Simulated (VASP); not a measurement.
# MnV (Pm-3m) in VASP: single point with r2SCAN

Aim: the single point of MnV with r2SCAN.

Program: VASP 6.6.1. These are calculated values, not measurements. Logs are shortened: lines on timing, memory, paths and dates and some standing lists are left out, and cuts for length are marked.

**1. The cell of the first run**

It takes space group Pm-3m (No. 221, cubic). Conventional cell: a = 2.900 Å, b = 2.900 Å, c = 2.900 Å, α = 90.00°, β = 90.00°, γ = 90.00°. Mn (site symmetry m-3m) has 8 V at 2.51 Å and 6 Mn at 2.90 Å within 3.3 Å. Within 3.3 Å of V (site symmetry m-3m) lie 8 Mn at 2.51 Å and 6 V at 2.90 Å.

**2. Single point, r2SCAN, collinear spin, ferrimagnetic start**

POSCAR

```
MnV
1.0
    2.9000000000      0.0000000000      0.0000000000
    0.0000000000      2.9000000000      0.0000000000
    0.0000000000      0.0000000000      2.9000000000
Mn V
1 1
Direct
    0.0000000000      0.0000000000      0.0000000000
    0.5000000000      0.5000000000      0.5000000000
```

INCAR.step1

```
SYSTEM = MnV
PREC     = Accurate       ! precision mode
ENCUT    = 520            ! plane-wave cutoff, eV
ISMEAR   = 0              ! smearing method
SIGMA    = 0.15           ! smearing width, eV
LREAL    = .FALSE.        ! projectors in reciprocal space
LASPH    = .TRUE.         ! aspherical terms in the spheres
NELM     = 150            ! most SCF steps
ISPIN    = 2              ! spin polarisation
MAGMOM   = 2.31 -1.73     ! initial moments
LMAXMIX  = 4              ! l up to which the mixer works
NBANDS   = 24             ! bands
GGA      = PE             ! functional
ALGO     = Normal         ! electronic algorithm
EDIFF    = 1E-4           ! SCF threshold, eV
LWAVE    = .TRUE.         ! write WAVECAR
LCHARG   = .FALSE.        ! write CHGCAR
```

INCAR.step2

```
SYSTEM = MnV
PREC     = Accurate       ! precision mode
ENCUT    = 520            ! plane-wave cutoff, eV
EDIFF    = 1E-6           ! SCF threshold, eV
ISMEAR   = 0              ! smearing method
SIGMA    = 0.15           ! smearing width, eV
LREAL    = .FALSE.        ! projectors in reciprocal space
LASPH    = .TRUE.         ! aspherical terms in the spheres
NELM     = 150            ! most SCF steps
ALGO     = Normal         ! electronic algorithm
ISIF     = 2              ! what is computed and relaxed
LWAVE    = .FALSE.        ! write WAVECAR
LCHARG   = .FALSE.        ! write CHGCAR
ISPIN    = 2              ! spin polarisation
MAGMOM   = 2.31 -1.73     ! initial moments
LORBIT   = 11             ! projections on sites
LMAXMIX  = 4              ! l up to which the mixer works
METAGGA  = R2SCAN         ! meta-GGA
LMIXTAU  = .TRUE.       
NBANDS   = 24             ! bands
ISTART   = 1
```

KPOINTS

```
regular mesh
0
G
  18 18 18
  0 0 0
```

Potentials or basis: VASP PAW PBE potentials, release 64 (Mn_pv, V_sv).

On the command line:

```console
> cat potpaw_PBE.64/Mn_pv/POTCAR potpaw_PBE.64/V_sv/POTCAR > POTCAR
> cp INCAR.step1 INCAR
> mpirun -np 1 vasp_std > vasp.out
> cp INCAR.step2 INCAR
> mpirun -np 1 vasp_std > vasp.out
```

OUTCAR:

```text
SYSTEM = MnV
   PREC = Accurate
   ENCUT = 520
   EDIFF = 1E-6
   ISMEAR = 0
   LREAL = .FALSE.
   LASPH = .TRUE.
   NELM = 150
   ISIF = 2
   ISPIN = 2
   LORBIT = 11
   METAGGA = R2SCAN
   ISTART = 1

 ion  position               nearest neighbor table
   1  0.000  0.000  0.000-   2 2.51   2 2.51   2 2.51   2 2.51   2 2.51   2 2.51   2 2.51   2 2.51

   2  0.500  0.500  0.500-   1 2.51   1 2.51   1 2.51   1 2.51   1 2.51   1 2.51   1 2.51   1 2.51

  LATTYP: Found a simple cubic cell.
 ALAT       =     2.9000000000

  Lattice vectors:

 A1 = (   2.9000000000,   0.0000000000,   0.0000000000)
 A2 = (   0.0000000000,   2.9000000000,   0.0000000000)
 A3 = (   0.0000000000,   0.0000000000,   2.9000000000)

Analysis of symmetry for initial positions (statically):
=====================================================================
 Subroutine PRICEL returns:
 Original cell was already a primitive cell.

 Routine SETGRP: Setting up the symmetry group for a
 simple cubic supercell.

 Subroutine GETGRP returns: Found 48 space group operations
 (whereof 48 operations were pure point group operations)
 out of a pool of 48 trial point group operations.

The static configuration has the point symmetry O_h .

Analysis of symmetry for dynamics (positions and initial velocities):
=====================================================================
 Subroutine PRICEL returns:
 Original cell was already a primitive cell.

 Routine SETGRP: Setting up the symmetry group for a
 simple cubic supercell.

 Subroutine GETGRP returns: Found 48 space group operations
 (whereof 48 operations were pure point group operations)
 out of a pool of 48 trial point group operations.

The dynamic configuration has the point symmetry O_h .

Analysis of structural, dynamic, and magnetic symmetry:
=====================================================================
 Subroutine PRICEL returns:
 Original cell was already a primitive cell.

 Routine SETGRP: Setting up the symmetry group for a
 simple cubic supercell.

 Subroutine GETGRP returns: Found 48 space group operations
 (whereof 48 operations were pure point group operations)
 out of a pool of 48 trial point group operations.

The overall configuration has the point symmetry O_h .

 Subroutine INISYM returns: Found 48 space group operations
 (whereof 48 operations are pure point group operations),
 and found     1 'primitive' translations

----------------------------------------------------------------------------------------

                                     Primitive cell

  volume of cell :      24.3890

  direct lattice vectors                    reciprocal lattice vectors
     2.900000000  0.000000000  0.000000000     0.344827586  0.000000000  0.000000000
     0.000000000  2.900000000  0.000000000     0.000000000  0.344827586  0.000000000
     0.000000000  0.000000000  2.900000000     0.000000000  0.000000000  0.344827586

  length of vectors
     2.900000000  2.900000000  2.900000000     0.344827586  0.344827586  0.344827586

  position of ions in fractional coordinates (direct lattice)
     0.000000000  0.000000000  0.000000000
     0.500000000  0.500000000  0.500000000

  ion indices of the primitive-cell ions
   primitive index   ion index
                 1           1
                 2           2

----------------------------------------------------------------------------------------

 KPOINTS: regular mesh

Automatic generation of k-mesh.
 Grid dimensions read from file:
 generate k-points for:   18   18   18

 Generating k-lattice:

  Cartesian coordinates                     Fractional coordinates (reciprocal lattice)
     0.019157088  0.000000000  0.000000000     0.055555556  0.000000000  0.000000000
     0.000000000  0.019157088  0.000000000     0.000000000  0.055555556  0.000000000
     0.000000000  0.000000000  0.019157088     0.000000000  0.000000000  0.055555556

  Length of vectors
     0.019157088  0.019157088  0.019157088

  Shift w.r.t. Gamma in fractional coordinates (k-lattice)
     0.000000000  0.000000000  0.000000000

 Subroutine IBZKPT returns following result:
 ===========================================

 Found    220 irreducible k-points:

 Following reciprocal coordinates:
            Coordinates               Weight
  0.000000  0.000000  0.000000      1.000000
  0.055556  0.000000  0.000000      6.000000
  0.111111  0.000000  0.000000      6.000000
  0.166667  0.000000  0.000000      6.000000
  0.222222  0.000000  0.000000      6.000000
  0.277778  0.000000  0.000000      6.000000
[... 16 lines left out ...]
  0.277778  0.111111  0.000000     24.000000
  0.333333  0.111111  0.000000     24.000000
 [... further k-points ...]
   k-points           NKPTS =    220   k-points in BZ     NKDIM =    220   number of bands    NBANDS=     24
   number of dos      NEDOS =    301   number of ions     NIONS =      2
   total plane-waves  NPLWV =  13824
   dimension x,y,z NGX =    24 NGY =   24 NGZ =   24
   dimension x,y,z NGXF=    48 NGYF=   48 NGZF=   48
   ions per type =               1   1
   NGX,Y,Z   is equivalent  to a cutoff of  13.76, 13.76, 13.76 a.u.
   NGXF,Y,Z  is equivalent  to a cutoff of  27.52, 27.52, 27.52 a.u.
 SYSTEM =  MnV
   PREC   = accura    normal or accurate (medium, high low for compatibility)
   ISTART =      1    job   : 0-new  1-cont  2-samecut
   ICHARG =      0    charge: 1-file 2-atom 10-const
   ISPIN  =      2    spin polarized calculation?
   LNONCOLLINEAR =      F non collinear calculations
   LSORBIT =      F    spin-orbit coupling
   LASPH  =      T    aspherical Exc in radial PAW
   ENCUT  =  520.0 eV  38.22 Ry    6.18 a.u.   5.39  5.39  5.39*2*pi/ulx,y,z
   NELM   =    150;   NELMIN=  2; NELMDL=  0     # of ELM steps
   EDIFF  = 0.1E-05   stopping-criterion for ELM
   LREAL  =      F    real-space projection
   EDIFFG = 0.1E-04   stopping-criterion for IOM
   NSW    =      0    number of steps for IOM
   IBRION =     -1    ionic relax: 0-MD 1-quasi-New 2-CG
   NFREE  =      0    steps in history (QN), initial steepest desc. (CG)
   ISIF   =      2    stress and relaxation
   ISYM   =      2    0-nonsym 1-usesym 2-fastsym
   POTIM  = 0.5000    time-step for ionic-motion
   TEBEG  =    0.0;   TEEND  =   0.0 temperature during run
   PSTRESS=    0.0 pullay stress
   NELECT =      26.0000    total number of electrons
   NUPDOWN=      -1.0000    fix difference up-down
   EMIN   =  10.00;   EMAX   =-10.00  energy-range for DOS
   EFERMI =   0.00;   METHOD = LEGACY
   ISMEAR =     0;   SIGMA  =   0.15  broadening in eV -4-tet -1-fermi 0-gaus
   EFERMI_NEDOS =   21; number of points for ismear=-14 and -15
   IALGO  =     38    algorithm
   IMIX   =      4    mixing-type and parameters
     AMIX     =   0.40;   BMIX     =  1.00
     AMIX_MAG =   1.60;   BMIX_MAG =  1.00
  volume/ion in A,a.u.               =      12.19        82.29
  Fermi-wavevector in a.u.,A,eV,Ry     =   1.672379  3.160337 38.053459  2.796850
  Thomas-Fermi vector in A             =   2.757536
   LORBIT       =     11    0 simple, 1 ext, 2 COOP (PROOUT), +10 PAW based schemes
   METAGGA = R2SCAN    functional components
   LHFCALC =     F    Hartree Fock is set to
   AEXX    =    0.0000 exact exchange contribution
   IVDW    =     0    specifies the selected vdW correction
   LEPSILON=     F    determine dielectric tensor
   LRPA    =     F    only Hartree local field effects (RPA)
 spin polarized calculation
 Gauss-broadening in eV      SIGMA  =   0.15
  energy-cutoff  :      520.00
  volume of cell :       24.39
 maximum number of plane-waves:       691
 NGX is ok and might be reduce to    24
   NGX = 11   NGY = 11   NGZ = 11

 number of electron      25.9999998 magnetization       0.0000193

 Free energy of the ion-electron system (eV)
  ---------------------------------------------------
  ext. energy  EPLUGINS =         0.00000000
  ---------------------------------------------------
  free energy    TOTEN  =       -29.18868116 eV

  energy without entropy =      -29.18293915  energy(sigma->0) =      -29.18581016

 E-fermi :  10.1297     XC(G=0): -14.6431

 val. band max:       10.1280619111   @ k =   0.4444   0.0000   0.0000
 cond. band min:      10.1353383672   @ k =   0.3889   0.1111   0.0000
 fundamental gap:      0.0072764560
 Fermi energy:        10.1296619678

 spin component 1

 k-point     1 :       0.0000    0.0000    0.0000
  band No.  band energies     occupation
      1     -56.8540      1.00000
      2     -39.4757      1.00000
      3     -39.4757      1.00000
      4     -39.4757      1.00000
      5     -29.4257      1.00000
      6     -29.4257      1.00000
[... 16 lines left out ...]
     23      27.4136      0.00000
     24      32.7544      0.00000

 k-point     2 :       0.0556    0.0000    0.0000
  band No.  band energies     occupation
      1     -56.8532      1.00000
      2     -39.4781      1.00000
      3     -39.4753      1.00000
      4     -39.4753      1.00000
      5     -29.4335      1.00000
      6     -29.4255      1.00000
[... 16 lines left out ...]
     23      27.6470      0.00000
     24      32.5353      0.00000
[... 565 lines left out ...]
     23      29.2650      0.00000
     24      30.3361      0.00000

 k-point    24 :       0.3333    0.1111    0.0000
  band No.  band energies     occupation
      1     -56.8340      1.00000
      2     -39.5375      1.00000
      3     -39.4773      1.00000
      4     -39.4650      1.00000
      5     -29.6127      1.00000
      6     -29.4451      1.00000
[... 16 lines left out ...]
     23      28.7085      0.00000
     24      30.7147      0.00000

 [... further k-points ...]

 spin component 2

 k-point     1 :       0.0000    0.0000    0.0000
  band No.  band energies     occupation
      1     -56.8545      1.00000
      2     -39.4751      1.00000
      3     -39.4751      1.00000
      4     -39.4751      1.00000
      5     -29.4262      1.00000
      6     -29.4262      1.00000
[... 16 lines left out ...]
     23      27.4135      0.00000
     24      32.7544      0.00000

 k-point     2 :       0.0556    0.0000    0.0000
  band No.  band energies     occupation
      1     -56.8538      1.00000
      2     -39.4776      1.00000
      3     -39.4747      1.00000
      4     -39.4747      1.00000
      5     -29.4340      1.00000
      6     -29.4260      1.00000
[... 16 lines left out ...]
     23      27.6470      0.00000
     24      32.5353      0.00000
[... 565 lines left out ...]
     23      29.2649      0.00000
     24      30.3361      0.00000

 k-point    24 :       0.3333    0.1111    0.0000
  band No.  band energies     occupation
      1     -56.8346      1.00000
      2     -39.5370      1.00000
      3     -39.4768      1.00000
      4     -39.4645      1.00000
      5     -29.6132      1.00000
      6     -29.4457      1.00000
[... 16 lines left out ...]
     23      28.7084      0.00000
     24      30.7147      0.00000

 [... further k-points ...]

------------------------ aborting loop because EDIFF is reached ----------------------------------------

  FORCE on cell =-STRESS in cart. coord.  units (eV):
  Direction    XX          YY          ZZ          XY          YZ          ZX
  --------------------------------------------------------------------------------------
  -------------------------------------------------------------------------------------
  Total       -1.6550185     -1.6550185     -1.6550185      0.0000000      0.0000000      0.0000000
  in kB     -108.7225029   -108.7225029   -108.7225029      0.0000000      0.0000000      0.0000000
  external PRESSURE =    -108.7225029 kB  Pullay stress =       0.0000000 kB

 VOLUME and BASIS-vectors are now :
 -----------------------------------------------------------------------------
  energy-cutoff  :      520.00
  volume of cell :       24.39
      direct lattice vectors                 reciprocal lattice vectors
     2.900000000  0.000000000  0.000000000     0.344827586  0.000000000  0.000000000
     0.000000000  2.900000000  0.000000000     0.000000000  0.344827586  0.000000000
     0.000000000  0.000000000  2.900000000     0.000000000  0.000000000  0.344827586

 POSITION                                       TOTAL-FORCE (eV/Angst)
 -----------------------------------------------------------------------------------
      0.00000      0.00000      0.00000         0.000000      0.000000      0.000000
      1.45000      1.45000      1.45000         0.000000      0.000000      0.000000
 -----------------------------------------------------------------------------------
    total drift:                                0.000000      0.000000     -0.000000

  FREE ENERGIE OF THE ION-ELECTRON SYSTEM (eV)
  ---------------------------------------------------
  free  energy   TOTEN  =       -29.1886811624 eV

  energy  without entropy=      -29.1829391508  energy(sigma->0) =      -29.18581016

 total charge

# of ion       s       p       d       tot
------------------------------------------
    1        0.439   6.375   5.135  11.948
    2        2.339   6.287   2.957  11.583
--------------------------------------------------
tot          2.778  12.661   8.092  23.531

 magnetization (x)

# of ion       s       p       d       tot
------------------------------------------
    1       -0.000  -0.000   0.000   0.000
    2       -0.000  -0.000  -0.000  -0.000
--------------------------------------------------
tot         -0.000  -0.000   0.000   0.000
```

It took 12 min on 1 thread of AMD EPYC 9R45 (Zen 5), shared host; peak memory 0.28 GiB.

What came out:

| Quantity | Value |
| --- | --- |
| Free energy | -29.1887 eV |
| Pressure | -10.9 GPa |
| Band gap on the k mesh | zero (filled and empty bands overlap) |
| Net moment | 0.00 μB per cell |
| Valence electrons inside the program's atomic spheres | Mn 11.95; V 11.58 |

Caveat: the cell stands under tension; the moments typed at the start vanished in this run; the PAW data sets were made with another functional, which shifts forces and pressure a little.
